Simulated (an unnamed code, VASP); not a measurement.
**NaH in two plane-wave programs**

Wanted: the spread between two codes on one cell, functional and k mesh. The cell is taken from a series of VASP runs on this material, whose earlier steps may have relaxed, scaled or displaced it; both programs get it as it stands.

Program: the unnamed code. Level of theory: plane waves, with VASP 6.6.1 beside it; band structure at r2SCAN-EpsX with an exact-exchange share of 0.3. Results are calculated unless marked as measured.

### Step 1. Starting point

The structure is cubic, space group Fm-3m (No. 225). Conventional cell: a = 4.880 Å, b = 4.880 Å, c = 4.880 Å, α = 90.00°, β = 90.00°, γ = 90.00°. Na has 6 H at 2.44 Å nearest. H has 6 Na at 2.44 Å nearest. Farther neighbours are not listed.

Structure file:

```cif
data_structure
_symmetry_space_group_name_H-M 'P 1'
_symmetry_Int_Tables_number 1
_cell_length_a 3.4507
_cell_length_b 3.4507
_cell_length_c 3.4507
_cell_angle_alpha 60.000
_cell_angle_beta 60.000
_cell_angle_gamma 60.000
_cell_volume 29.05
loop_
_atom_site_label
_atom_site_type_symbol
_atom_site_fract_x
_atom_site_fract_y
_atom_site_fract_z
_atom_site_occupancy
Na1 Na 0.00000 0.00000 0.00000 1
H2 H 0.50000 0.50000 0.50000 1
```

### Step 2. The unnamed code: band structure, r2SCAN-EpsX with an exact-exchange share of 0.3

The unnamed code runs on its default PAW (the set named soft_2) files.

Levels along a path test the potential and the projectors away from the mesh points.

File input.yaml:

```yaml
crystal:
  lattice:
    - [0.0, 2.44, 2.44]
    - [2.44, 0.0, 2.44]
    - [2.44, 2.44, 0.0]
  atoms:
    - { symbol: Na, position: [0.0, 0.0, 0.0] }
    - { symbol: H, position: [0.5, 0.5, 0.5] }
hamiltonian:
  xc: { exchange: r2scan, correlation: r2scan, exx: { coeff: 0.3 } }
  pseudopotentials: { kind: paw }
kpoints:
  mp_grid: { grid: [5, 5, 5] }
  band_path:
    path:
      - [0.0, 0.0, 0.0]
      - [0.5, 0.0, 0.5]
      - [0.5, 0.22222, 0.72222]
      - [0.5, 0.25, 0.75]
      - [0.40278, 0.34722, 0.75]
      - [0.125, 0.125, 0.25]
      - [0.27778, 0.27778, 0.27778]
      - [0.5, 0.5, 0.5]
      - [0.55556, 0.38889, 0.55556]
      - [0.58333, 0.25, 0.66667]
      - [0.5, 0.30556, 0.69444]
      - [0.48611, 0.48611, 0.52778]
      - [0.625, 0.25, 0.625]
      - [0.5, 0.0, 0.5]
    npoints: 1
scf:
  occupations: { method: gaussian, width: 0.03 }
  n_extra_bands: 7
output:
  forces: true
  stress: true
  eigenvalues: true
  write_density: true
  write_potential: true
  elf: true
  volumetric_format: npy
```

On the command line:

```sh
dft run input.yaml --threads 4 --pin off --max-ram 9216MiB --backend cpu --events-out ev --progress --plain --runs-dir out
```

Numbers of over 12 decimals in the logs are rounded to 6 here.

Log:

```text
Warning: output.stress: scf.convergence.dr2_threshold = 1e-7 eV (the SCF's general default) is looser than the 2e-10 eV advised for a printed stress (1e-10 eV for each atom of the cell: 2). What an SCF threshold leaves in a stress goes as its square root, and in the free energy as the threshold itself, and one threshold admits the most on a small cell: [figures from the program's tests cut] Set scf.convergence.dr2_threshold to 2e-10 eV or tighter. The threshold is an SCF's pass mark: one that does not reach it within its budget of iterations ends unconverged, or closes short of it on a stop that the run arms, and scf.convergence.dr2_threshold's page says what that costs each kind of run
Warning: output.stress: scf.exx.energy_threshold = 1e-6 eV is looser than the 2e-8 eV advised for a stress under a hybrid functional (1e-8 eV for each atom of the cell: 2). Every SCF of the exchange loop can meet its threshold on dr2 while the loop round them stops early: no threshold on dr2 bounds what that leaves in the stress. Set scf.exx.energy_threshold to 2e-8 eV or tighter. The threshold is the loop's pass mark: a loop that does not reach it within its budget of cycles ends unconverged, and scf.exx.energy_threshold's page has the law
scf.n_extra_bands = 7 over 5 filled bands (N_el = 10.0): the run solves 12 bands
Engine: dft, x86_64-unknown-linux-gnu
Pseudopotentials: kind: paw
Pseudopotential: Na, paw, valence charge 9, recommended cutoff 500 eV (meta_gga), Na.paw
Pseudopotential: H, paw, valence charge 1, recommended cutoff 500 eV (meta_gga), H.paw
Functional definition: unnamed
  parameter a_1 = 0.3
  exchange = (1 - a_1)*r2scan_x + a_1*exact_x
  correlation = r2scan_c
Crystal: 2 atoms, lattice volume = 29.054 Å³
Basis set: ecut = 500 eV, 725 PW (Γ), exchange–correlation on 108×108×108 points (64 copies of the dense FFT grid, shifted against one another)
Bands: 12, of which v1, the nominal top of the filled ones, is band 5 counted from 1 (4 counted from 0)
Symmetry: 48 space group operations
Space group: Fm-3m (ITA 225), of the structure as read, at distance tolerance 3.1e-5 Å
k-points: 10 of 125
Non-local potential: Na, projectors of the file, l = 0: 3, l = 1: 2, l = 2: 1
Non-local potential: H, projectors of the file, l = 0: 2, l = 1: 1
PAW form: soft (Blöchl's): semilocal exchange-correlation on the pseudo side does not see the compensation charge
PAW frozen core: Na, regenerated for the run's functional, and the local potential with it (the file was generated under x = pbe(κ = 0.804, μ = 0.219515), c = pbe(β = 0.066725))
PAW one-centre angular grid: Na, 302 points (default); XC on 339 of its mesh's 2595 points in the sphere
PAW one-centre angular grid: H, 302 points (default); XC on 160 Gauss nodes
Initial density: superposition of atomic densities (neutral atoms: chi_scale 0, normalization atom), corrected by the library's trained network
Initial wavefunctions: pseudopotential atomic-orbital guess
Functional: x = r2scan, c = r2scan; τ floored in thin density (d = 2e-4 eV/Å³), warm-up for x = 0.7 r2scan + 0.3 exact, c = r2scan; τ floored in thin density (d = 2e-4 eV/Å³)
SCF iter   1: F=—  HF=-1505.130540 eV  |F-HF|=—  |Δ(HF+E_count)|=         —  Δρ=7.50e-3  dr2=7.87e-3  dr2_τ=7.03e-4  ethr=1.77e-3  ⟨swp⟩=6.6  Hψ=567  notcnv=0
preconditioner: auto → none  [insulator: Δε(μ)=5.080 eV  Ē_g=15.528 eV  σ=0.030 eV  W_gap=1.00  n_scr=8 (ndim 8)  ℏωp=9.7 eV  f_vac=0.000  D(μ)=0.00/eV (n_scr^D=0)]
iter 2 solved again at ethr=7.37e-6 eV; its pass at ethr=7.87e-5 eV (dr2=7.37e-4 eV) is discarded
SCF iter   2: F=-1505.130113 eV  HF=-1505.130042 eV  |F-HF|=7.11e-5  |Δ(HF+E_count)|=   4.98e-4  Δρ=1.80e-3  dr2=7.36e-4  dr2_τ=1.82e-4  ethr=7.37e-6  ⟨swp⟩=2.0  Hψ=508  notcnv=0
SCF 1 stopped early in 2 iterations: F = -1505.130113 eV  dr2 = 7.36e-4
  greatest PAW one-centre occupation: 1.000 electrons in one spin orbital (limit 2), on the Na atom at site 0 (counted from 0), in its partial waves of l = 0
Initial density: handed on by an earlier stage of this run
Initial wavefunctions: those handed on with the density
Functional: x = 0.7 r2scan + 0.3 exact, c = r2scan; τ floored in thin density (d = 2e-4 eV/Å³)
Frozen-core exchange: fock
SCF iter   1: F=—  HF=-1504.822788 eV  |F-HF|=—  |Δ(HF+E_count)|=         —  Δρ=4.38e-3  dr2=3.20e-3  dr2_τ=2.79e-4  ethr=7.36e-5  ⟨swp⟩=4.5  Hψ=428  notcnv=0
preconditioner: auto → none  [insulator: Δε(μ)=7.016 eV  Ē_g=17.766 eV  σ=0.030 eV  W_gap=1.00  n_scr=8 (ndim 8)  ℏωp=9.7 eV  f_vac=0.000  D(μ)=0.00/eV (n_scr^D=0)]
SCF iter   2: F=—  HF=-1504.821317 eV  |F-HF|=—  |Δ(HF+E_count)|=   1.47e-3  Δρ=1.08e-3  dr2=3.33e-4  dr2_τ=6.64e-5  ethr=2.91e-5  ⟨swp⟩=3.0  Hψ=273  notcnv=0
SCF iter   3: F=—  HF=-1504.822207 eV  |F-HF|=—  |Δ(HF+E_count)|=   8.90e-4  Δρ=5.02e-4  dr2=4.65e-5  dr2_τ=4.17e-6  ethr=2.22e-6  ⟨swp⟩=3.1  Hψ=198  notcnv=0
SCF iter   4: F=—  HF=-1504.822209 eV  |F-HF|=—  |Δ(HF+E_count)|=   1.42e-6  Δρ=1.41e-4  dr2=3.11e-6  dr2_τ=6.09e-7  ethr=3.87e-7  ⟨swp⟩=2.5  Hψ=183  notcnv=0
SCF iter   5: F=-1504.822219 eV  HF=-1504.822219 eV  |F-HF|=3.67e-8  |Δ(HF+E_count)|=   1.02e-5  Δρ=2.46e-5  dr2=1.18e-7  dr2_τ=5.46e-9  ethr=2.32e-8  ⟨swp⟩=3.1  Hψ=251  notcnv=0
SCF 2 stopped early in 5 iterations: F = -1504.822219 eV  dr2 = 1.18e-7
hybrid outer 1: dexx = +8.359e-4 eV, tail = 8.66e-6 eV
Frozen-core exchange: fock
SCF iter   1: F=—  HF=-1504.822223 eV  |F-HF|=—  |Δ(HF+E_count)|=         —  Δρ=5.95e-5  dr2=5.21e-7  dr2_τ=1.46e-8  ethr=4.33e-7  ⟨swp⟩=4.0  Hψ=285  notcnv=0
preconditioner: auto → none  [insulator: Δε(μ)=7.022 eV  Ē_g=17.758 eV  σ=0.030 eV  W_gap=1.00  n_scr=8 (ndim 8)  ℏωp=9.7 eV  f_vac=0.000  D(μ)=0.00/eV (n_scr^D=0)]
SCF iter   2: F=—  HF=-1504.822222 eV  |F-HF|=—  |Δ(HF+E_count)|=   3.55e-7  Δρ=1.00e-5  dr2=2.26e-8  dr2_τ=1.77e-9  ethr=4.62e-9  ⟨swp⟩=3.0  Hψ=210  notcnv=0
SCF iter   3: F=-1504.822222 eV  HF=-1504.822222 eV  |F-HF|=7.27e-9  |Δ(HF+E_count)|=   6.64e-8  Δρ=5.96e-6  dr2=6.93e-9  dr2_τ=2.30e-10  ethr=1.24e-10  ⟨swp⟩=3.5  Hψ=232  notcnv=0  defer=1
SCF 3 converged in 3 iterations: F = -1504.822222 eV  dr2 = 6.93e-9
  Residual-converged pass: ⟨swp⟩=2.6  Hψ=174  notcnv=0  max |occ|·‖R‖ = 2.4e-6 eV (tolerance 2.4e-6 eV)  dr2=6.92e-9  dr2_τ=2.29e-10  dr2_onsite=3.29e-9  max |Δocc| = 0.0e0
hybrid outer 2: dexx = +9.885e-8 eV, tail = 2.23e-8 eV, Δε = 2.16e-3 eV (about 2.08e-4 eV left of the loop's levels)
NSCF: frozen V_eff on 14 k-points
hybrid SCF converged: 2 outer / 8 inner (+2 warm-up), last move |dexx| = 9.88e-8 eV, tail = 2.23e-8 eV
Stability not checked: this state was not tested for a lower state beside it, because the functional holds exact exchange (a hybrid, or Hartree-Fock), whose exchange loop this test does not read (fock_operator; see scf.lower_state_search)
Free energy (F): -1504.822222 eV
Frozen-core exchange: fock
Harris-Foulkes:  -1504.822222 eV  (|F-HF|=7.27e-9)
Internal energy: -1504.822222 eV  (E = F + TS)
E sigma→0 (E₀):  -1504.822222 eV
Fermi energy:    2.561077 eV
--- Per-component energies (eV) ---
  E_band       = -276.311288
  E_kinetic    = 134.447106
  E_local      = -1342.366147  (includes V_loc(G=0)·N_el)
  E_nonlocal   = 117.166767
  E_hartree    = 483.314740
  E_xc         = -33.355031
  E_vxc        = -48.105619  (∫ρ·V_xc dr)
  E_exx        = -58.700504  (= α·E_x^exact, valence–valence)
  E_paw        = -221.652391  (= ΣΔE_a)
  E_vpaw       = 10.125786  (= ΣTr[D̂ρ^β])
  E_aug_tail   = -0.000355  (compensation charges beyond the density's cutoff)
  E_vtau       = 3.190434  (kinetic-family band-sum trace: ∫τ·v_τ [+ j·A + Jᵃ·Aᵃ] dr)
  E_ewald      = -583.619228
  E_core_change = -0.057180  (= ΣΔE_core)
  E_smearing   = -0.000000  (= −TS)
  E_closure    = 0.000000  (closes the sum)
  Σ components = -1504.822222   (vs F -1504.822222, Δ=0.00e0)
--- Forces (eV/Å), atoms counted from 1 ---
  atom   1  Na     0.00000000    -0.00000000     0.00000000
  atom   2  H      0.00000000    -0.00000000     0.00000000
  max |Σ_I F_I| component: 4.27e-30 eV/Å
--- Stress (GPa, compression-positive) ---
       -1.389121      -0.000000       0.000000
        0.000000      -1.389121      -0.000000
        0.000000      -0.000000      -1.389121
  P = ⅓ Tr σ = -1.3891 GPa (-13.891 kbar)
--- Band table (eV; the first three rows and the last of 10) ---
  k-point 0: bands = [... 1 lower, -26.2282, -26.2282, -26.2282, -4.8011, 12.5709, 17.5359, 17.5359, 17.5359, ... 3 higher]
  k-point 1: bands = [... 1 lower, -26.2555, -26.2312, -26.2312, -4.0498, 10.0864, 13.8788, 16.2277, 16.2277, ... 3 higher]
  k-point 2: bands = [... 1 lower, -26.2991, -26.2361, -26.2361, -2.2706, 6.0722, 12.8096, 15.3879, 15.3879, ... 3 higher]
  k-point 9: bands = [... 1 lower, -26.2834, -26.2649, -26.2497, -1.2058, 7.0680, 8.5065, 11.3118, 18.0126, ... 3 higher]
```

The job ended after 11 s (4 threads of Intel Xeon Platinum 8488C (Sapphire Rapids), shared host; peak memory 0.62 GiB).

The column dr2 measures how far the density is from self-consistency, as an energy; F and HF (Harris–Foulkes) agree once it is small.

[end of part 1 of 2]

[Lines on the potential files, build, host, timing and source positions are cut from VASP's logs without a mark.]

[Logs are printed without paths, hosts, clocks, repeated set-up lines and the standing remarks that a program may print on its own settings, such as how far it seeks lower states.]

[Hosts, paths, dates, database ids (printed as entryN), source tags and the programs' standing remarks are cut or masked in the printed files.]
